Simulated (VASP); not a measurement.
# InRh (Pm-3m) in VASP: notebook

The runs below take InRh through relaxation of cell and atoms, relaxation of the atoms, with r2SCAN.

Everything below comes from runs of VASP 6.6.1. Logs are shortened: lines on timing, memory, paths and dates and some standing lists are left out, and cuts for length are marked.

## 1. The cell of the first run

The structure is cubic, space group Pm-3m (No. 221). The conventional cell has a = 3.196 Å, b = 3.196 Å, c = 3.196 Å, α = 90.00°, β = 90.00°, γ = 90.00°. In (site symmetry m-3m) has 8 Rh at 2.77 Å and 6 In at 3.20 Å within 3.6 Å. Within 3.6 Å of Rh (site symmetry m-3m) lie 8 In at 2.77 Å and 6 Rh at 3.20 Å.

## 2. Relaxation of cell and atoms, r2SCAN

The input, POSCAR:

```
InRh
1.0
    3.1960000000      0.0000000000      0.0000000000
    0.0000000000      3.1960000000      0.0000000000
    0.0000000000      0.0000000000      3.1960000000
In Rh
1 1
Direct
    0.5000000000      0.5000000000      0.5000000000
    0.0000000000      0.0000000000      0.0000000000
```

The input, INCAR.step1:

```
SYSTEM = InRh
PREC = Accurate ; ENCUT = 600
ISMEAR = -1 ; SIGMA = 0.1
LREAL = .False. ; LASPH = .True.
NELM = 80 ; GGA = PE
ALGO = Normal ; EDIFF = 1E-4
LWAVE = .True. ; LCHARG = .False.
```

The input, INCAR.step2:

```
SYSTEM = InRh
PREC = Accurate ; ENCUT = 600
EDIFF = 1E-6 ; ISMEAR = -1
SIGMA = 0.1 ; LREAL = .False.
LASPH = .True. ; NELM = 80
ALGO = Normal ; ISIF = 3
LWAVE = .False. ; LCHARG = .False.
METAGGA = R2SCAN ; LMIXTAU = .True.
IBRION = 2 ; NSW = 80
EDIFFG = -0.01 ; ISTART = 1
```

The input, KPOINTS:

```
regular mesh
0
Gamma
  10 10 10
  0 0 0
```

Potentials or basis: VASP PAW PBE potentials, release 64 (In_d, Rh_pv).

On the command line:

```
$ cat potpaw_PBE.64/In_d/POTCAR potpaw_PBE.64/Rh_pv/POTCAR > POTCAR
$ cp INCAR.step1 INCAR
$ mpirun -np 1 vasp_std > vasp.out
$ cp INCAR.step2 INCAR
$ mpirun -np 1 vasp_std > vasp.out
```

OUTCAR:

```text
SYSTEM = InRh
   PREC = Accurate
   ENCUT = 600
   EDIFF = 1E-6
   ISMEAR = -1
   LREAL = .False.
   LASPH = .True.
   NELM = 80
   ISIF = 3
   METAGGA = R2SCAN
   IBRION = 2
   NSW = 80
   EDIFFG = -0.01
   ISTART = 1

 ion  position               nearest neighbor table
   1  0.500  0.500  0.500-   2 2.77   2 2.77   2 2.77   2 2.77   2 2.77   2 2.77   2 2.77   2 2.77

   2  0.000  0.000  0.000-   1 2.77   1 2.77   1 2.77   1 2.77   1 2.77   1 2.77   1 2.77   1 2.77

  LATTYP: Found a simple cubic cell.
 ALAT       =     3.1960000000

  Lattice vectors:

 A1 = (   3.1960000000,   0.0000000000,   0.0000000000)
 A2 = (   0.0000000000,   3.1960000000,   0.0000000000)
 A3 = (   0.0000000000,   0.0000000000,   3.1960000000)

Analysis of symmetry for initial positions (statically):
=====================================================================
 Subroutine PRICEL returns:
 Original cell was already a primitive cell.

 Routine SETGRP: Setting up the symmetry group for a
 simple cubic supercell.

 Subroutine GETGRP returns: Found 48 space group operations
 (whereof 48 operations were pure point group operations)
 out of a pool of 48 trial point group operations.

The static configuration has the point symmetry O_h .

Analysis of symmetry for dynamics (positions and initial velocities):
=====================================================================
 Subroutine PRICEL returns:
 Original cell was already a primitive cell.

 Routine SETGRP: Setting up the symmetry group for a
 simple cubic supercell.

 Subroutine GETGRP returns: Found 48 space group operations
 (whereof 48 operations were pure point group operations)
 out of a pool of 48 trial point group operations.

The dynamic configuration has the point symmetry O_h .

 Subroutine INISYM returns: Found 48 space group operations
 (whereof 48 operations are pure point group operations),
 and found     1 'primitive' translations

----------------------------------------------------------------------------------------

                                     Primitive cell

  volume of cell :      32.6453

  direct lattice vectors                    reciprocal lattice vectors
     3.196000000  0.000000000  0.000000000     0.312891114  0.000000000  0.000000000
     0.000000000  3.196000000  0.000000000     0.000000000  0.312891114  0.000000000
     0.000000000  0.000000000  3.196000000     0.000000000  0.000000000  0.312891114

  length of vectors
     3.196000000  3.196000000  3.196000000     0.312891114  0.312891114  0.312891114

  position of ions in fractional coordinates (direct lattice)
     0.500000000  0.500000000  0.500000000
     0.000000000  0.000000000  0.000000000

  ion indices of the primitive-cell ions
   primitive index   ion index
                 1           1
                 2           2

----------------------------------------------------------------------------------------

 KPOINTS: regular mesh

Automatic generation of k-mesh.
 Grid dimensions read from file:
 generate k-points for:   10   10   10

 Generating k-lattice:

  Cartesian coordinates                     Fractional coordinates (reciprocal lattice)
     0.031289111  0.000000000  0.000000000     0.100000000  0.000000000  0.000000000
     0.000000000  0.031289111  0.000000000     0.000000000  0.100000000  0.000000000
     0.000000000  0.000000000  0.031289111     0.000000000  0.000000000  0.100000000

  Length of vectors
     0.031289111  0.031289111  0.031289111

  Shift w.r.t. Gamma in fractional coordinates (k-lattice)
     0.000000000  0.000000000  0.000000000

 Subroutine IBZKPT returns following result:
 ===========================================

 Found     56 irreducible k-points:

 Following reciprocal coordinates:
            Coordinates               Weight
  0.000000  0.000000  0.000000      1.000000
  0.100000  0.000000  0.000000      6.000000
  0.200000  0.000000  0.000000      6.000000
  0.300000  0.000000  0.000000      6.000000
  0.400000  0.000000  0.000000      6.000000
  0.500000  0.000000  0.000000      3.000000
[... 16 lines left out ...]
  0.200000  0.100000  0.100000     24.000000
  0.300000  0.100000  0.100000     24.000000
 [... further k-points ...]
   k-points           NKPTS =     56   k-points in BZ     NKDIM =     56   number of bands    NBANDS=     18
   number of dos      NEDOS =    301   number of ions     NIONS =      2
   total plane-waves  NPLWV =  21952
   dimension x,y,z NGX =    28 NGY =   28 NGZ =   28
   dimension x,y,z NGXF=    56 NGYF=   56 NGZF=   56
   ions per type =               1   1
   NGX,Y,Z   is equivalent  to a cutoff of  14.56, 14.56, 14.56 a.u.
   NGXF,Y,Z  is equivalent  to a cutoff of  29.13, 29.13, 29.13 a.u.
 SYSTEM =  InRh
   PREC   = accura    normal or accurate (medium, high low for compatibility)
   ISTART =      1    job   : 0-new  1-cont  2-samecut
   ICHARG =      0    charge: 1-file 2-atom 10-const
   ISPIN  =      1    spin polarized calculation?
   LNONCOLLINEAR =      F non collinear calculations
   LSORBIT =      F    spin-orbit coupling
   LASPH  =      T    aspherical Exc in radial PAW
   ENCUT  =  600.0 eV  44.10 Ry    6.64 a.u.   6.38  6.38  6.38*2*pi/ulx,y,z
   NELM   =     80;   NELMIN=  2; NELMDL=  0     # of ELM steps
   EDIFF  = 0.1E-05   stopping-criterion for ELM
   LREAL  =      F    real-space projection
   EDIFFG = -.1E-01   stopping-criterion for IOM
   NSW    =     80    number of steps for IOM
   IBRION =      2    ionic relax: 0-MD 1-quasi-New 2-CG
   NFREE  =      1    steps in history (QN), initial steepest desc. (CG)
   ISIF   =      3    stress and relaxation
   ISYM   =      2    0-nonsym 1-usesym 2-fastsym
   POTIM  = 0.5000    time-step for ionic-motion
   TEBEG  =    0.0;   TEEND  =   0.0 temperature during run
   PSTRESS=    0.0 pullay stress
   NELECT =      28.0000    total number of electrons
   NUPDOWN=      -1.0000    fix difference up-down
   EMIN   =  10.00;   EMAX   =-10.00  energy-range for DOS
   EFERMI =   0.00;   METHOD = LEGACY
   ISMEAR =    -1;   SIGMA  =   0.10  broadening in eV -4-tet -1-fermi 0-gaus
   EFERMI_NEDOS =   21; number of points for ismear=-14 and -15
   IALGO  =     38    algorithm
   IMIX   =      4    mixing-type and parameters
     AMIX     =   0.40;   BMIX     =  1.00
     AMIX_MAG =   1.60;   BMIX_MAG =  1.00
  volume/ion in A,a.u.               =      16.32       110.15
  Fermi-wavevector in a.u.,A,eV,Ry     =   1.555443  2.939361 32.917971  2.419403
  Thomas-Fermi vector in A             =   2.659383
   LORBIT       =      0    0 simple, 1 ext, 2 COOP (PROOUT), +10 PAW based schemes
   METAGGA = R2SCAN    functional components
   LHFCALC =     F    Hartree Fock is set to
   AEXX    =    0.0000 exact exchange contribution
   IVDW    =     0    specifies the selected vdW correction
   LEPSILON=     F    determine dielectric tensor
   LRPA    =     F    only Hartree local field effects (RPA)
 conjugate gradient relaxation of ions
 non-spin polarized calculation
  energy-cutoff  :      600.00
  volume of cell :       32.65
 maximum number of plane-waves:      1108
 NGX is ok and might be reduce to    28
   NGX = 13   NGY = 13   NGZ = 13

--------------------------------------- Ionic step        1  -------------------------------------------

 number of electron      27.9999997 magnetization

 Free energy of the ion-electron system (eV)
  ---------------------------------------------------
  ext. energy  EPLUGINS =         0.00000000
  ---------------------------------------------------
  free energy    TOTEN  =       -47.73149352 eV

  energy without entropy =      -47.69773247  energy(sigma->0) =      -47.71461299

------------------------ aborting loop because EDIFF is reached ----------------------------------------

  FORCE on cell =-STRESS in cart. coord.  units (eV):
  Direction    XX          YY          ZZ          XY          YZ          ZX
  --------------------------------------------------------------------------------------
  -------------------------------------------------------------------------------------
  Total        0.4766635      0.4766635      0.4766635      0.0000000      0.0000000     -0.0000000
  in kB       23.3938746     23.3938746     23.3938746      0.0000000      0.0000000     -0.0000000
  external PRESSURE =      23.3938746 kB  Pullay stress =       0.0000000 kB
[... 57 lines left out ...]
  energy  without entropy=      -47.6921823059  energy(sigma->0) =      -47.70959060

--------------------------------------- Ionic step        3  -------------------------------------------

 number of electron      28.0000000 magnetization

 Free energy of the ion-electron system (eV)
  ---------------------------------------------------
  ext. energy  EPLUGINS =         0.00000000
  ---------------------------------------------------
  free energy    TOTEN  =       -47.73463122 eV

  energy without entropy =      -47.70046484  energy(sigma->0) =      -47.71754803

 E-fermi :  11.3218     XC(G=0): -13.7987

 val. band max:       11.3153924077   @ k =   0.4000   0.4000   0.0000
 cond. band min:      11.3343346787   @ k =   0.5000   0.4000   0.2000
 fundamental gap:      0.0189422710
 Fermi energy:        11.3217533985

 k-point     1 :       0.0000    0.0000    0.0000
  band No.  band energies     occupation
      1     -36.2290      2.00000
      2     -36.2290      2.00000
      3     -36.2290      2.00000
      4      -4.2644      2.00000
      5      -4.2644      2.00000
      6      -3.7620      2.00000
[... 10 lines left out ...]
     17      16.2028      0.00000
     18      22.8609      0.00000
[... 466 lines left out ...]
      2     -36.2318      2.00000
      3     -36.2317      2.00000
      4      -4.1527      2.00000
      5      -3.9470      2.00000
      6      -3.8783      2.00000
[... 10 lines left out ...]
     17      18.0845      0.00000
     18      23.1130      0.00000

 [... further k-points ...]

------------------------ aborting loop because EDIFF is reached ----------------------------------------

  FORCE on cell =-STRESS in cart. coord.  units (eV):
  Direction    XX          YY          ZZ          XY          YZ          ZX
  --------------------------------------------------------------------------------------
  -------------------------------------------------------------------------------------
  Total       -0.0136055     -0.0136055     -0.0136055     -0.0000000     -0.0000000      0.0000000
  in kB       -0.6589210     -0.6589210     -0.6589210     -0.0000000     -0.0000000      0.0000000
  external PRESSURE =      -0.6589210 kB  Pullay stress =       0.0000000 kB
[... 17 lines left out ...]
  FREE ENERGIE OF THE ION-ELECTRON SYSTEM (eV)
  ---------------------------------------------------
  free  energy   TOTEN  =       -47.7346312199 eV

  energy  without entropy=      -47.7004648393  energy(sigma->0) =      -47.71754803

 reached required accuracy - stopping structural energy minimisation
```

Wall time 2.7 min (1 thread of Intel Xeon 6975P-C (Granite Rapids), shared host); peak memory 0.2 GiB.

Results:

* Free energy: -47.7346 eV
* Relaxed volume: 16.54 Å³/atom
* Relaxed cell: a = 3.210 Å, b = 3.210 Å, c = 3.210 Å, α = 90.00°, β = 90.00°, γ = 90.00°
* Space group after relaxing (to 0.1 Å): Pm-3m (No. 221)
* Energy gained by relaxing: 1.6 meV/atom
* Ionic steps: 3
* Pressure after relaxing: -0.1 GPa
* Band gap on the k mesh: zero (bands 14 and 15 overlap by 2.26 eV)

Step by step:
```tsv
step	energy change (eV)	largest force (eV/Å)	pressure (GPa)	volume (Å³)
1	0.0000	0.0000	2.34	32.65
2	0.0045	0.0000	-3.38	33.78
3	-0.0031	0.0000	-0.07	33.08
```

Final structure:
```xyz
2
Lattice="3.2102 0.0000 0.0000 0.0000 3.2102 0.0000 0.0000 0.0000 3.2102" Properties=species:S:1:pos:R:3 pbc="T T T"
In    1.6051    1.6051    1.6051
Rh    0.0000    0.0000    0.0000
```

Caveat: the PAW data sets were made with another functional, which shifts forces and pressure a little; spin-orbit coupling is left out, which moves the levels of the heavy elements.

## 3. Relaxation of the atoms, r2SCAN

This run uses another cell than the first one, of 15.48 Å³/atom.

The input, POSCAR:

```
InRh
1.0
    3.1402017800      0.0000000000      0.0000000000
    0.0000000000      3.1402017800      0.0000000000
    0.0000000000      0.0000000000      3.1402017800
In Rh
1 1
Direct
    0.5000000000      0.5000000000      0.5000000000
    0.0000000000      0.0000000000      0.0000000000
```

The input, INCAR.step1:

```
  PREC = Accurate
  ENCUT = 520
  ISMEAR = -1
  SIGMA = 0.1
  LREAL = F
  LASPH = T
  NELM = 60
  GGA = PE
  ALGO = Normal
  EDIFF = 1E-4
  LWAVE = T
  LCHARG = F
```

The input, INCAR.step2:

```
  PREC = Accurate
  ENCUT = 520
  EDIFF = 1E-7
  ISMEAR = -1
  SIGMA = 0.1
  LREAL = F
  LASPH = T
  NELM = 60
  ALGO = Normal
  ISIF = 2
  LWAVE = F
  LCHARG = F
  METAGGA = R2SCAN
  LMIXTAU = T
  IBRION = 2
  NSW = 50
  EDIFFG = -0.01
  ISTART = 1
```

The input, KPOINTS:

```
Automatic mesh
0
Gamma
  10 10 10
```

Potentials or basis: VASP PAW PBE potentials, release 64 (In_d, Rh_pv).

On the command line:

```
$ cat potpaw_PBE.64/In_d/POTCAR potpaw_PBE.64/Rh_pv/POTCAR > POTCAR
$ cp INCAR.step1 INCAR
$ mpirun -np 1 vasp_std > vasp.out
$ cp INCAR.step2 INCAR
$ mpirun -np 1 vasp_std > vasp.out
```

It took 28 s on 1 thread of Intel Xeon 6975P-C (Granite Rapids), shared host; peak memory 0.16 GiB.

The run converged. Its results:

| Quantity | Value |
| --- | --- |
| Free energy | -47.6522 eV |
| Pressure after relaxing | 13.3 GPa |
| Band gap on the k mesh | zero (bands 14 and 15 overlap by 2.39 eV) |

Final structure:
```cif
data_structure
_symmetry_space_group_name_H-M 'P 1'
_symmetry_Int_Tables_number 1
_cell_length_a 3.1402
_cell_length_b 3.1402
_cell_length_c 3.1402
_cell_angle_alpha 90.000
_cell_angle_beta 90.000
_cell_angle_gamma 90.000
_cell_volume 30.97
loop_
_atom_site_label
_atom_site_type_symbol
_atom_site_fract_x
_atom_site_fract_y
_atom_site_fract_z
_atom_site_occupancy
In1 In 0.50000 0.50000 0.50000 1
Rh1 Rh 0.00000 0.00000 0.00000 1
```

Levels at points of the mesh, in eV from the Fermi level:
| k point | band 11 | band 12 | band 13 | band 14 | band 15 | band 16 | band 17 | band 18 |
| --- | --- | --- | --- | --- | --- | --- | --- | --- |
| (0.00, 0.00, 0.00) | -3.86 | -1.46 | -1.46 | -1.46 | 5.03 | 5.03 | 5.03 | 12.53 |
| (0.50, 0.00, 0.00) | -3.90 | -3.03 | -3.03 | -1.60 | 0.06 | 10.62 | 11.96 | 11.96 |
| (0.50, 0.50, 0.00) | -2.65 | -2.65 | -2.09 | -2.09 | -0.60 | 3.49 | 4.09 | 11.09 |
| (0.50, 0.50, 0.50) | -5.44 | -0.53 | -0.53 | 0.89 | 4.53 | 4.53 | 4.53 | 6.21 |

Caveat: the relaxation stopped at its first step, so nothing moved; the PAW data sets were made with another functional, which shifts forces and pressure a little; spin-orbit coupling is left out, which moves the levels of the heavy elements.
